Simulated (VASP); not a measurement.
# Sr3Mg (Fm-3m) in VASP: further runs, part 2 of 2

VASP 6.6.1. The steps go on from the part before.

### 5 Relaxation of cell and atoms, PBEsol

INCAR reads:

```
PREC = Accurate
ENCUT = 600
EDIFF = 1E-7
ISMEAR = -1
SIGMA = 0.1
LREAL = False
LASPH = True
NELM = 100
ALGO = Normal
ISIF = 3
LWAVE = False
LCHARG = False
GGA = PS
IBRION = 2
NSW = 80
EDIFFG = -0.01
```

KPOINTS reads:

```
Automatic mesh
0
Gamma
  5 5 5
```

POSCAR reads:

```
Sr3Mg
1.0
    0.0000000000      4.4459280000      4.4459280000
    4.4459280000      0.0000000000      4.4459280000
    4.4459280000      4.4459280000      0.0000000000
Sr Mg
3 1
Direct
    0.5000000000      0.5000000000      0.5000000000
    0.7500000000      0.7500000000      0.7500000000
    0.2500000000      0.2500000000      0.2500000000
    0.0000000000      0.0000000000      0.0000000000
```

Potentials or basis: VASP PAW PBE potentials, release 64 (Sr_sv, Mg).

Run with:

```
cat potpaw_PBE.64/Sr_sv/POTCAR potpaw_PBE.64/Mg/POTCAR > POTCAR
mpirun -np 1 vasp_std > vasp.out
```

OUTCAR:

```text
PREC = Accurate
   ENCUT = 600
   EDIFF = 1E-7
   ISMEAR = -1
   LREAL = False
   LASPH = True
   NELM = 100
   ISIF = 3
   GGA = PS
   IBRION = 2
   NSW = 80
   EDIFFG = -0.01

 ion  position               nearest neighbor table
   1  0.500  0.500  0.500-   3 3.85   3 3.85   3 3.85   2 3.85   3 3.85   2 3.85   2 3.85   2 3.85

   2  0.750  0.750  0.750-   1 3.85   1 3.85   1 3.85   1 3.85   4 3.85   4 3.85   4 3.85   4 3.85
                             3 4.45   3 4.45   3 4.45   3 4.45   3 4.45   3 4.45
   3  0.250  0.250  0.250-   4 3.85   4 3.85   4 3.85   1 3.85   4 3.85   1 3.85   1 3.85   1 3.85
                             2 4.45   2 4.45   2 4.45   2 4.45   2 4.45   2 4.45
   4  0.000  0.000  0.000-   2 3.85   2 3.85   2 3.85   2 3.85   3 3.85   3 3.85   3 3.85   3 3.85

  LATTYP: Found a face centered cubic cell.
 ALAT       =     8.8918560000

  Lattice vectors:

[... 175 lines left out ...]
  -------------------------------------------------------------------------------------
  Total       -0.6043843     -0.6043843     -0.6043843      0.0000000      0.0000000      0.0000000
  in kB       -5.5094276     -5.5094276     -5.5094276      0.0000000      0.0000000      0.0000000
  external PRESSURE =      -5.5094276 kB  Pullay stress =       0.0000000 kB
[... 63 lines left out ...]
--------------------------------------- Ionic step        3  -------------------------------------------

 number of electron      32.0000000 magnetization

 Free energy of the ion-electron system (eV)
  ---------------------------------------------------
  ext. energy  EPLUGINS =         0.00000000
  ---------------------------------------------------
  free energy    TOTEN  =        -7.11665441 eV

  energy without entropy =       -6.93555247  energy(sigma->0) =       -7.02610344

 E-fermi :   1.8664     XC(G=0):  -7.9360

 val. band max:        1.8644532511   @ k =   0.4000   0.2000   0.0000
 cond. band min:       1.8690437163   @ k =   0.4000   0.2000   0.0000
 fundamental gap:      0.0045904652
 Fermi energy:         1.8664075260

 k-point     1 :       0.0000    0.0000    0.0000
  band No.  band energies     occupation
      1     -34.4494      2.00000
      2     -34.2498      2.00000
      3     -34.2446      2.00000
      4     -16.5352      2.00000
      5     -16.5352      2.00000
      6     -16.5352      2.00000
[... 250 lines left out ...]
  FREE ENERGIE OF THE ION-ELECTRON SYSTEM (eV)
  ---------------------------------------------------
  free  energy   TOTEN  =        -7.1166544085 eV

  energy  without entropy=       -6.9355524709  energy(sigma->0) =       -7.02610344

 reached required accuracy - stopping structural energy minimisation
```

OSZICAR:

```text
N       E                     dE             d eps       ncg     rms          rms(c)
DAV:   1     0.224923761080E+03    0.22492E+03   -0.15466E+04   400   0.149E+03
DAV:   2     0.135307421441E+02   -0.21139E+03   -0.20661E+03   464   0.312E+02
DAV:   3    -0.573306166590E+01   -0.19264E+02   -0.18949E+02   664   0.726E+01
[... 29 lines left out ...]
DAV:   6    -0.711661822310E+01   -0.16763E-03   -0.28506E-04   748   0.894E-02    0.355E-02
DAV:   7    -0.711664910639E+01   -0.30883E-04   -0.43735E-05   692   0.406E-02    0.113E-02
DAV:   8    -0.711665430978E+01   -0.52034E-05   -0.73557E-06   748   0.165E-02    0.373E-03
DAV:   9    -0.711665446512E+01   -0.15535E-06   -0.63416E-07   448   0.411E-03    0.718E-04
DAV:  10    -0.711665440848E+01    0.56646E-07   -0.21847E-08   260   0.101E-03
   3 F= -.71166544E+01 E0= -.70261034E+01  d E =-.119661E-01
```

Run time: 2.9 min. Hardware: 1 thread of Intel Xeon 8481C, shared host; peak memory 0.38 GiB.

Results:

```yaml
Free_energy: -7.1167 eV
Relaxed_volume: 42.27 Å³/atom
Relaxed_cell: a = 6.207 Å, b = 6.207 Å, c = 6.207 Å, α = 60.00°, β = 60.00°, γ = 60.00°
Space_group_after_relaxing_to_0.1_Å: Fm-3m (No. 225)
Energy_gained_by_relaxing: 3.0 meV/atom
Ionic_steps: 3
Pressure_after_relaxing: 0.0 GPa
Band_gap_on_the_k_mesh: zero (bands 16 and 17 overlap by 0.07 eV)
```

Step by step:
| step | energy change (eV) | largest force (eV/Å) | pressure (GPa) | volume (Å³) |
| --- | --- | --- | --- | --- |
| 1 | 0.0000 | 0.0000 | -0.55 | 175.76 |
| 2 | -0.0096 | 0.0000 | -0.25 | 171.94 |
| 3 | -0.0120 | 0.0000 | -0.01 | 169.08 |

Final structure:
```cif
data_structure
_symmetry_space_group_name_H-M 'P 1'
_symmetry_Int_Tables_number 1
_cell_length_a 6.2068
_cell_length_b 6.2068
_cell_length_c 6.2068
_cell_angle_alpha 60.000
_cell_angle_beta 60.000
_cell_angle_gamma 60.000
_cell_volume 169.08
loop_
_atom_site_label
_atom_site_type_symbol
_atom_site_fract_x
_atom_site_fract_y
_atom_site_fract_z
_atom_site_occupancy
Sr1 Sr 0.50000 0.50000 0.50000 1
Sr2 Sr 0.75000 0.75000 0.75000 1
Sr3 Sr 0.25000 0.25000 0.25000 1
Mg1 Mg 0.00000 0.00000 0.00000 1
```

Levels at points of the mesh, in eV from the Fermi level:
```tsv
k point	band 14	band 15	band 16	band 17	band 18	band 19
(0.00, 0.00, 0.00)	-0.02	-0.02	-0.02	0.12	0.12	1.08
```

Caveat: the PAW data sets were made with another functional, which shifts forces and pressure a little.

### 6 Summary

```tsv
task	cell	cutoff (eV)	gap on the mesh (eV)	pressure (GPa)
relaxation of cell and atoms	relaxed to 10 GPa from a = 6.287 Å, angles 60.0°, 4 atoms	600	none	10.0
single point	a = 5.758 Å, angles 60.0°, 4 atoms	520	none	5.0
single point	a = 5.504 Å, angles 60.0°, 4 atoms	520	none	10.1
relaxation of cell and atoms	relaxed from a = 6.287 Å, angles 60.0°, 4 atoms	600	none	0.0
```

Alike in all rows: level PBEsol; potentials or basis VASP PAW PBE potentials, release 64 (Sr_sv, Mg); no spin polarisation; k mesh 5 × 5 × 5; smearing fermi-dirac 0.1 eV.

Caveats: the PAW data sets were made with another functional, which shifts forces and pressure a little; the cell stands under pressure (at least some runs); the cell is relaxed towards a set pressure, so the run minimises the enthalpy, not the energy (at least some runs); the volume moved by over 15 % at a fixed basis, so the end points are rough (at least some runs).

Total energies depend on the potentials used, so only differences within one code and one set of settings carry meaning.

The gap in the log of VASP goes by the Fermi energy; the results here count the filled bands.